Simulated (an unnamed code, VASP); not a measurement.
# V: VASP beside the unnamed code

Wanted: the spread between two codes on one cell, functional and k mesh. Of the first pair: The cell is taken from a series of runs on this material, whose earlier steps may have relaxed, scaled, displaced or heated it; both programs get it as it stands.

Program: the unnamed code. Level of theory: plane waves, with VASP 6.6.1 beside it; BLYP and PBEsol with D3(BJ). Results are calculated unless marked as measured.

### Step 1. The starting structure

The structure is cubic, space group Im-3m (No. 229). The conventional cell has a = 3.029 Å, b = 3.029 Å, c = 3.029 Å, α = 90.00°, β = 90.00°, γ = 90.00°. Nearest to V lie 8 V at 2.62 Å.

Coordinates:

```
V
1.0
    -1.51435    1.51435    1.51435
     1.51435   -1.51435    1.51435
     1.51435    1.51435   -1.51435
V
1
Cartesian
  0.0000 0.0000 0.0000
```

### Step 2. VASP: relaxation of cell and atoms, BLYP

The relaxed volume is the usual yardstick between codes: in a stiff, nearly cubic crystal its relative difference is about their pressure difference at one cell divided by the bulk modulus.

Lines of VASP's logs that name or quote its potential files are left out.

File INCAR:

```
SYSTEM = V
PREC = Accurate
ENCUT = 500
EDIFF = 1E-07
NELM = 120
ISMEAR = 0
SIGMA = 0.1
LREAL = .FALSE.
ALGO = Normal
GGA = B5
ALDAX = 1
AGGAX = 1
AGGAC = 1
ALDAC = 0
NBANDS = 12
LASPH = .TRUE.
LORBIT = 11
LWAVE = .FALSE.
LCHARG = .FALSE.
ISIF = 3
IBRION = 2
NSW = 80
EDIFFG = -0.005
GGA_COMPAT = .FALSE.
NELMIN = 4
KPAR = 4
```

File POSCAR:

```
V
1.0
   -1.5143500000      1.5143500000      1.5143500000
    1.5143500000     -1.5143500000      1.5143500000
    1.5143500000      1.5143500000     -1.5143500000
V
1
Direct
    0.0000000000      0.0000000000      0.0000000000
```

File KPOINTS:

```
Automatic mesh
0
Gamma
18 18 18
0 0 0
```

Potentials, in the order of the species: V_sv (PBE family, release 64).

Started as:

```
$ mpirun -np 4 vasp_std
```

Numbers of over 12 decimals in the logs are rounded to 6 here.

The program printed:

```text
[banner, memory and clock lines left out]
running    4 mpi-ranks, on    1 nodes
 distrk:  each k-point on    1 cores,    4 groups
 distr:  one band on    1 cores,    1 groups

 POSCAR found type information on POSCAR V
 POSCAR found :  1 types and       1 ions
|                                                                             |
|               ----> ADVICE to this user running VASP <----                  |
|                                                                             |
|     You enforced a specific xc type in the INCAR file but a different       |
|     [... a line on the potential file left out ...]
|     I HOPE YOU KNOW WHAT YOU ARE DOING!                                     |
|                                                                             |

 LDA part: xc-table for (Slater(with rela. corr.)+VWN5), standard interpolation
 POSCAR, INCAR and KPOINTS ok, starting setup
 FFT: planning ... GRIDC
 FFT: planning ... GRID_SOFT
 FFT: planning ... GRID
 WAVECAR not read
 entering main loop
       N       E                     dE             d eps       ncg     rms          rms(c)
DAV:   1     0.905815788769E+02    0.90582E+02   -0.68531E+03  4684   0.115E+03
DAV:   2    -0.775223086272E+01   -0.98334E+02   -0.95558E+02  4780   0.325E+02
DAV:   3    -0.902946032740E+01   -0.12772E+01   -0.12727E+01  5144   0.433E+01
DAV:   4    -0.903593093975E+01   -0.64706E-02   -0.64705E-02  5060   0.329E+00
DAV:   5    -0.903600934527E+01   -0.78406E-04   -0.78405E-04  5148   0.339E-01    0.168E+01
DAV:   6    -0.786513470416E+01    0.11709E+01   -0.28764E+00  4876   0.276E+01    0.145E+00
DAV:   7    -0.785206761350E+01    0.13067E-01   -0.33629E-02  4856   0.265E+00    0.106E+00
DAV:   8    -0.784614480400E+01    0.59228E-02   -0.54393E-03  4956   0.108E+00    0.901E-02
DAV:   9    -0.784621908870E+01   -0.74285E-04   -0.20584E-04  4836   0.200E-01    0.334E-02
DAV:  10    -0.784623795238E+01   -0.18864E-04   -0.44352E-05  4844   0.777E-02    0.595E-03
DAV:  11    -0.784623932474E+01   -0.13724E-05   -0.78859E-07  5056   0.150E-02    0.153E-03
DAV:  12    -0.784623987753E+01   -0.55279E-06   -0.92320E-08  4160   0.336E-03    0.644E-04
DAV:  13    -0.784623996633E+01   -0.88804E-07   -0.50241E-09  2432   0.112E-03
   1 F= -.78462400E+01 E0= -.78414283E+01  d E =-.784624E+01
 curvature:   0.00 expect dE= 0.000E+00 dE for cont linesearch  0.000E+00
 trial: gam= 0.00000 g(F)=  0.235E-62 g(S)=  0.265E-03 ort = 0.000E+00 (trialstep = 0.100E+01)
 search vector abs. value=  0.265E-03
 bond charge predicted
       N       E                     dE             d eps       ncg     rms          rms(c)
DAV:   1    -0.785541032221E+01   -0.91704E-02   -0.14007E-01  4680   0.630E+00    0.102E+00
DAV:   2    -0.784637828909E+01    0.90320E-02   -0.24311E-02  4704   0.254E+00    0.236E-01
DAV:   3    -0.784626353958E+01    0.11475E-03   -0.16460E-04  4880   0.187E-01    0.118E-01
DAV:   4    -0.784621063705E+01    0.52903E-04   -0.71921E-05  4944   0.979E-02    0.664E-03
DAV:   5    -0.784621028878E+01    0.34827E-06   -0.54063E-07  4984   0.982E-03    0.318E-03
DAV:   6    -0.784620974106E+01    0.54773E-06   -0.35342E-08  2720   0.258E-03    0.283E-04
DAV:   7    -0.784620981458E+01   -0.73524E-07   -0.10778E-09  2356   0.484E-04
   2 F= -.78462098E+01 E0= -.78414357E+01  d E =0.301518E-04
 trial-energy change:    0.000030  1 .order    0.000020   -0.000265    0.000306
 step:   0.4390(harm=  0.4640)  dis= 0.00000  next Energy=    -7.846297 (dE=-0.572E-04)
 bond charge predicted
       N       E                     dE             d eps       ncg     rms          rms(c)
DAV:   1    -0.784919708489E+01   -0.29873E-02   -0.44316E-02  4680   0.356E+00    0.565E-01
DAV:   2    -0.784634888262E+01    0.28482E-02   -0.78316E-03  4704   0.143E+00    0.130E-01
DAV:   3    -0.784631187419E+01    0.37008E-04   -0.54205E-05  4876   0.108E-01    0.640E-02
DAV:   4    -0.784629609665E+01    0.15778E-04   -0.23216E-05  4936   0.560E-02    0.413E-03
DAV:   5    -0.784629650786E+01   -0.41120E-06   -0.20562E-07  4408   0.651E-03    0.161E-03
DAV:   6    -0.784629676985E+01   -0.26199E-06   -0.20221E-08  2444   0.211E-03    0.116E-04
DAV:   7    -0.784629673437E+01    0.35480E-07   -0.11211E-09  2344   0.488E-04
   3 F= -.78462967E+01 E0= -.78415014E+01  d E =-.567680E-04
 curvature:  -0.23 expect dE=-0.238E-06 dE for cont linesearch -0.238E-06
 trial: gam=-0.05849 g(F)=  0.502E-61 g(S)=  0.103E-05 ort = 0.165E-04 (trialstep = 0.888E+00)
 search vector abs. value=  0.410E-08
 reached required accuracy - stopping structural energy minimisation
```

Hardware: 4 MPI ranks of AMD EPYC 9R45 (Zen 5), shared host.

From OUTCAR (step 2):

```text
ion  position               nearest neighbor table
   1  0.000  0.000  0.000-

  LATTYP: Found a body centered cubic cell.
 ALAT       =     3.0287000000

 Subroutine GETGRP returns: Found 48 space group operations
 (whereof 48 operations were pure point group operations)

The static configuration has the point symmetry O_h .

 Found    195 irreducible k-points:

   k-points           NKPTS =    195   k-points in BZ     NKDIM =    195   number of bands    NBANDS=     12

   dimension x,y,z NGX =    20 NGY =   20 NGZ =   20
   dimension x,y,z NGXF=    40 NGYF=   40 NGZF=   40

   ENCUT  =  500.0 eV  36.75 Ry    6.06 a.u.   4.78  4.78  4.78*2*pi/ulx,y,z

   NELECT =      13.0000    total number of electrons

 k-points in reciprocal lattice and weights: Automatic mesh
   0.00000000  0.00000000  0.00000000       0.000
   0.05555556  0.00000000  0.00000000       0.002
   0.11111111  0.00000000  0.00000000       0.002
   0.16666667  0.00000000  0.00000000       0.002
   0.22222222  0.00000000  0.00000000       0.002
   0.27777778  0.00000000  0.00000000       0.002
   0.33333333  0.00000000  0.00000000       0.002
   0.38888889  0.00000000  0.00000000       0.002
   0.44444444  0.00000000  0.00000000       0.002
[...]
0.50000000  0.50000000  0.44444444       0.002
   0.50000000  0.50000000  0.50000000       0.000

 average (electrostatic) potential at core
       1 -69.9979

 E-fermi :   9.8408

 k-point     1 :       0.0000    0.0000    0.0000
  band No.  band energies     occupation
      1     -53.6356      2.00000
      2     -27.1573      2.00000
      3     -27.1573      2.00000
      4     -27.1573      2.00000
      5       3.4995      2.00000
      6      10.1815      0.00000
      7      10.1815      0.00000
      8      10.1815      0.00000
      9      12.1464      0.00000
     10      12.1464      0.00000
    ...

 k-point     2 :       0.0556    0.0000    0.0000
  band No.  band energies     occupation
      1     -53.6302      2.00000
      2     -27.1834      2.00000
      3     -27.1654      2.00000
      4     -27.1575      2.00000
      5       3.6216      2.00000
      6      10.1314      0.00004
      7      10.1723      0.00000
      8      10.2671      0.00000
      9      12.0881      0.00000
     10      12.1496      0.00000
    ...

 k-point     3 :       0.1111    0.0000    0.0000
  band No.  band energies     occupation
      1     -53.6146      2.00000
      2     -27.2582      2.00000
      3     -27.1884      2.00000
      4     -27.1579      2.00000
      5       3.9780      2.00000
      6       9.9895      0.03545
      7      10.1297      0.00004
      8      10.5184      0.00000
      9      11.9517      0.00000
     10      12.1610      0.00000
    ...

  Total       -0.0026667     -0.0026667     -0.0026667      0.0000000     -0.0000000     -0.0000000
  in kB       -0.3084139     -0.3084139     -0.3084139      0.0000000     -0.0000000     -0.0000000
  external PRESSURE =      -0.3084139 kB  Pullay stress =       0.0000000 kB

  energy-cutoff  :      500.00
  volume of cell :       13.85
      direct lattice vectors                 reciprocal lattice vectors
    -1.512978801  1.512978801  1.512978801     0.000000000  0.330473897  0.330473897
     1.512978801 -1.512978801  1.512978801     0.330473897  0.000000000  0.330473897
     1.512978801  1.512978801 -1.512978801     0.330473897  0.330473897  0.000000000

 POSITION                                       TOTAL-FORCE (eV/Angst)
 -----------------------------------------------------------------------------------
      0.00000     -0.00000      0.00000         0.000000     -0.000000      0.000000
 -----------------------------------------------------------------------------------
    total drift:                                0.000000     -0.000000      0.000000

  FREE ENERGIE OF THE ION-ELECTRON SYSTEM (eV)
  ---------------------------------------------------
  free  energy   TOTEN  =        -7.8462967344 eV

  energy  without entropy=       -7.8367061627  energy(sigma->0) =       -7.84150145

 reached required accuracy - stopping structural energy minimisation

 total charge
# of ion       s       p       d       tot
------------------------------------------
    1        2.335   6.202   3.128  11.664

[... 3 further parts left out ...]
```

CONTCAR:

```
V
   1.00000000000000
    -1.5129788006147216    1.5129788006147216    1.5129788006147216
     1.5129788006147216   -1.5129788006147216    1.5129788006147216
     1.5129788006147216    1.5129788006147216   -1.5129788006147216
  V
     1
Direct
     0.0000000000000000    0.0000000000000000    0.0000000000000000
```

This run has no spin polarisation, so a moment on V, if there is one, isn't seen. Its electron count is odd, so without a moment it is a metal by construction.

### Step 3. The unnamed code: relaxation of cell and atoms, BLYP

The unnamed code runs on its default PAW (the set named soft_2) files.

The same cell, functional (in two slightly different forms), mesh and smearing now go to the unnamed code.

File input.yaml:

```yaml
crystal:
  lattice:
    - [-1.51435, 1.51435, 1.51435]
    - [1.51435, -1.51435, 1.51435]
    - [1.51435, 1.51435, -1.51435]
  atoms:
    - { symbol: V, position: [0.0, 0.0, 0.0] }
kpoints:
  mp_grid: { grid: [18, 18, 18] }
hamiltonian:
  xc: blyp
scf:
  occupations: { method: gaussian, width: 0.1 }
output:
  forces: true
  stress: true
  eigenvalues: true
basis:
  ecutwfc: 420.0
relax:
  adjacent_minimum: "off"
  f_tol: 0.01
  max_steps: 50
  cell: { stress_tol: 0.05 }
```

Started as:

```
$ dft run input.yaml --threads 4 --pin off --max-ram 16384MiB --backend cpu --events-out ev --progress --plain --runs-dir out
```

The program printed:

```text
The last accepted step is kept in <dir> (removed where the run ends without a failure and the disk answers)
Engine: dft, aarch64-unknown-linux-gnu
Pseudopotentials: kind: paw
Pseudopotential: V, paw, valence charge 13, recommended cutoff 420 eV (normal), V.paw
Functional definition: BLYP
  parameter beta = 0.0042
  parameter a = 0.04918
  parameter b = 0.132
  parameter c = 0.2533
  parameter d = 0.349
  exchange = b88_x(beta = beta)
  correlation = lyp_c(a = a, b = b, c = c, d = d)
Crystal: 1 atoms, lattice volume = 13.891 Å³
Basis set: ecut = 420 eV, 249 PW (Γ), exchange–correlation on 36×36×36 points (8 copies of the dense FFT grid, shifted against one another)
Bands: 11, of which v1, the nominal top of the filled ones, is band 7 counted from 1 (6 counted from 0)
Symmetry: 48 space group operations
Space group: Im-3m (ITA 229), of the structure as read, at distance tolerance 2.4e-5 Å
k-points: 195 of 5832
Non-local potential: V, projectors of the file, l = 0: 3, l = 1: 2, l = 2: 3, l = 3: 1
PAW form: soft (Blöchl's): semilocal exchange-correlation on the pseudo side does not see the compensation charge
PAW frozen core: V, regenerated for the run's functional, and the local potential with it (the file was generated under x = pbe(κ = 0.804, μ = 0.219515), c = pbe(β = 0.066725))
PAW one-centre angular grid: V, 590 points (default); XC on 64 Gauss nodes
Initial density: superposition of atomic densities (neutral atoms: chi_scale 0, normalization atom), corrected by the library's trained network
Initial wavefunctions: pseudopotential atomic-orbital guess
Functional: x = b88, c = lyp
SCF iter   1: F=—  HF=-2918.946275 eV  |F-HF|=—  |Δ(HF+E_count)|=         —  Δρ=2.18e-2  dr2=6.02e-2  ethr=1.77e-3  ⟨swp⟩=4.1  Hψ=10712  notcnv=0
preconditioner: auto → none  [metal: Δε(μ)=0.017 eV  Ē_g=6.428 eV  σ=0.100 eV  W_gap=0.10  n_scr=0 (ndim 8)  ℏωp=22.3 eV  f_vac=0.000  D(μ)=1.96/eV (n_scr^D=18)]
SCF iter   2: F=—  HF=-2918.934224 eV  |F-HF|=—  |Δ(HF+E_count)|=   1.21e-2  Δρ=1.12e-2  dr2=1.14e-2  ethr=4.63e-4  ⟨swp⟩=3.0  Hψ=5660  notcnv=0  defer=45
SCF iter   3: F=—  HF=-2918.930330 eV  |F-HF|=—  |Δ(HF+E_count)|=   3.89e-3  Δρ=2.13e-3  dr2=2.78e-4  ethr=8.76e-5  ⟨swp⟩=3.0  Hψ=4178  notcnv=0  defer=45
SCF iter   4: F=—  HF=-2918.930420 eV  |F-HF|=—  |Δ(HF+E_count)|=   9.04e-5  Δρ=1.80e-4  dr2=1.29e-6  ethr=2.14e-6  ⟨swp⟩=2.0  Hψ=3353  notcnv=0  defer=45
SCF iter   5: F=—  HF=-2918.930422 eV  |F-HF|=—  |Δ(HF+E_count)|=   2.01e-6  Δρ=2.38e-5  dr2=3.01e-8  ethr=9.90e-9  ⟨swp⟩=2.0  Hψ=2609  notcnv=0  defer=45
SCF iter   6: F=-2918.930422 eV  HF=-2918.930422 eV  |F-HF|=6.05e-11  |Δ(HF+E_count)|=   3.19e-8  Δρ=1.16e-6  dr2=1.17e-10  ethr=2.32e-10  ⟨swp⟩=2.7  Hψ=6977  notcnv=0
SCF 1 converged in 6 iterations: F = -2918.930422 eV  dr2 = 1.17e-10
  greatest PAW one-centre occupation: 1.000 electrons in one spin orbital (limit 2), on the V atom at site 0 (counted from 0), in its partial waves of l = 0
relax step   1: F+E_penalty+E_count = -2918.93042247 eV  Δ(F+E_penalty+E_count) = +0.000e0 eV  max|allowed force component| = 0.000e0 eV/Å  Δτ_max = 0.0000 Å  P = -0.691 GPa  Ω = 13.891 Å³  (6 SCF iters, dr2 threshold 1.00e-7 eV, accepted)
[...]
relax step   2: F+E_penalty+E_count = -2918.93056572 eV  Δ(F+E_penalty+E_count) = -1.432e-4 eV  max|allowed force component| = 0.000e0 eV/Å  Δτ_max = 0.0000 Å  P = +0.096 GPa  Ω = 13.827 Å³  energy of the carried Pulay correction = +2.308e-5 eV  (4 SCF iters, dr2 threshold 1.00e-7 eV, accepted)
[...]
relax step   3: F+E_penalty+E_count = -2918.93056525 eV  Δ(F+E_penalty+E_count) = +4.705e-7 eV  max|allowed force component| = 0.000e0 eV/Å  Δτ_max = 0.0000 Å  P = -0.001 GPa  Ω = 13.835 Å³  energy of the carried Pulay correction = +2.026e-5 eV  (3 SCF iters, dr2 threshold 2.32e-8 eV, accepted)
[...]
relax step   4: F+E_penalty+E_count = -2918.93054675 eV  Δ(F+E_penalty+E_count) = +1.850e-5 eV  max|allowed force component| = 0.000e0 eV/Å  Δτ_max = 0.0000 Å  P = -0.004 GPa  Ω = 13.835 Å³  stress off target by 3.67e-3 GPa  SCF on the basis re-selected at this cell (its energy is not comparable with the rows above)  (5 SCF iters)
basis re-selected at this cell: Δ(F+E_penalty+E_count) = +1.850e-5 eV, ΔP = -0.003 GPa vs the last step (what re-selecting the basis moved, of the pressure what is left beyond the Pulay correction that the steps carried, after the strain that the cell walked since its last selection, with what the two solves' SCF thresholds leave and, on support functions, any second-order correction that the steps lacked; it is no measure of the basis error at this ecutwfc). This SCF's stress stands 3.67e-3 GPa from its target on what of the cell is left free (relax.cell.stress_tol is 5.00e-2 GPa) and its largest allowed force component is 0.00e0 eV/Å (relax.f_tol is 1.00e-2 eV/Å): [rest of the remark cut]
SCF converged after 5 iterations
Free energy (F): -2918.930547 eV
Harris-Foulkes:  -2918.930547 eV  (|F-HF|=0.00e0)
Internal energy: -2918.920990 eV  (E = F + TS)
E sigma→0 (E₀):  -2918.925768 eV
Entropy (-TS):   -0.009557 eV (-9.557 meV/atom)
Fermi energy:    16.500221 eV
--- Per-component energies (eV) ---
  E_band       = -144.275246
  E_kinetic    = 336.281745
  E_local      = -916.802083  (includes V_loc(G=0)·N_el)
  E_nonlocal   = -44.935942
  E_hartree    = 420.626603
  E_xc         = -128.291166
  E_vxc        = -162.297930  (∫ρ·V_xc dr)
  E_paw        = -1121.774872  (= ΣΔE_a)
  E_vpaw       = -197.774493  (= ΣTr[D̂ρ^β])
  E_aug_tail   = 0.000252  (compensation charges beyond the density's cutoff)
  E_ewald      = -1464.041410
  E_core_change = 0.015883  (= ΣΔE_core)
  E_smearing   = -0.009557  (= −TS)
  E_closure    = -0.000000  (closes the sum)
  Σ components = -2918.930547   (vs F -2918.930547, Δ=0.00e0)
--- Forces (eV/Å), atoms counted from 1 ---
  atom   1  V     -0.00000000    -0.00000000    -0.00000000
  max |Σ_I F_I| component: 8.22e-33 eV/Å
--- Stress (GPa, compression-positive) ---
       -0.003666      -0.000000       0.000000
       -0.000000      -0.003666       0.000000
       -0.000000      -0.000000      -0.003666
  P = ⅓ Tr σ = -0.0037 GPa (-0.037 kbar)
--- Band table (eV; the first three rows and the last of 195) ---
  k-point 0: bands = [... 3 lower, -20.5211, 10.1307, 16.8442, 16.8442, 16.8442, 18.8190, 18.8190, 37.0310]
  k-point 1: bands = [... 3 lower, -20.5213, 10.2528, 16.7939, 16.8350, 16.9303, 18.7605, 18.8222, 36.7802]
  k-point 2: bands = [... 3 lower, -20.5217, 10.6093, 16.6516, 16.7925, 17.1832, 18.6237, 18.8340, 36.0426]
  k-point 194: bands = [... 3 lower, -21.0936, 13.6609, 13.6609, 20.0338, 20.0338, 20.0338, 26.5982, 26.5982]
--- Relaxed structure (3 steps of the walk, 3 accepted, 1 SCFs on fresh bases) ---
  F+E_penalty+E_count = -2918.93054675 eV   max|allowed force component| = 0.000e0 eV/Å   (the final SCF, on the basis selected at the relaxed cell)
  cell:  # Å, volume = 13.8346 Å³
    - [-1.512290, 1.512290, 1.512290]
    - [1.512290, -1.512290, 1.512290]
    - [1.512290, 1.512290, -1.512290]
  atoms:
    - { symbol: V, position: [0.0, 0.0, 0.0] }
```

It took 3.8 s on 4 threads of Arm Neoverse N1, shared host; peak memory 0.31 GiB.

The column dr2 measures how far the density is from self-consistency, as an energy; F and HF (Harris–Foulkes) agree once it is small.

### Step 4. Side by side

Known differences besides the potentials themselves: the cutoff is 420 eV in the unnamed code and 500 eV in VASP; the unnamed code makes its cores anew for this functional, VASP keeps those of its PBE data sets; VASP's log shows a relativistic correction to its local exchange, the unnamed code's none; the unnamed code adds a Pulay correction to the stress that steers its cell, VASP none. Total energies have different zeros and are not compared.

Compared:

| quantity | unnamed code | VASP | difference |
| --- | --- | --- | --- |
| volume (Å³) | 13.83 | 13.85 | -0.14 % |
| edge a after relaxation, in the typed setting (Å) | 2.619 | 2.621 | -0.05 % |

(Continued in part 2 of 2.)

[Lines on the potential files, build, host, timing and source positions are cut from VASP's logs without a mark.]

[Logs are printed without paths, hosts, clocks, repeated set-up lines and the standing remarks that a program may print on its own settings, such as how far it seeks lower states.]

[Hosts, paths, dates, database ids (printed as entryN), source tags and the programs' standing remarks are cut or masked in the printed files.]

[VASP runs that did not converge can be left out without a line of their own.]
